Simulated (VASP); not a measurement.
# Fe: vibrations by finite differences with PBE

Fe:

```
Fe
1.0
    -1.37822    1.37822    1.37822
     1.37822   -1.37822    1.37822
     1.37822    1.37822   -1.37822
Fe
1
Direct
  0.00000 0.00000 0.00000
```

```
Program             : VASP 6.6.1
Task                : vibrations by finite differences
Functional          : PBE
Potentials or basis : VASP PAW PBE potentials, release 64 (Fe)
Cutoff              : 520 eV
k mesh              : 20 × 20 × 20
Occupations         : gaussian, width 0.1 eV
Spin                : no spin polarisation
```

* Elastic constants C11, C12, C44: 83, 361, 175 GPa
* Voigt bulk modulus: 268 GPa

Elastic tensor in Voigt notation (GPa, in the Cartesian axes of the cell as first typed):
```
 83 361 361   0   0   0
361  83 361   0   0   0
361 361  83   0   0   0
  0   0   0 175   0   0
  0   0   0   0 175   0
  0   0   0   0   0 175
```

Clamped-ion elastic tensor (GPa):
```
 83 361 361   0   0   0
361  83 361   0   0   0
361 361  83   0   0   0
  0   0   0 175   0   0
  0   0   0   0 175   0
  0   0   0   0   0 175
```

It took 15 min on 1 thread of Intel(R) Xeon(R) Platinum 8259CL CPU @ 2.50GHz (Skylake/Cascade Lake), with other jobs on the host, peak memory 0.55 GiB.

Caveat: the elastic tensor has a negative eigenvalue, so either the cell is unstable as it stands or the mesh is too thin; the run has no spin polarisation. Spin polarisation is off, so any magnetic state and its effect on volume and gap are missing.
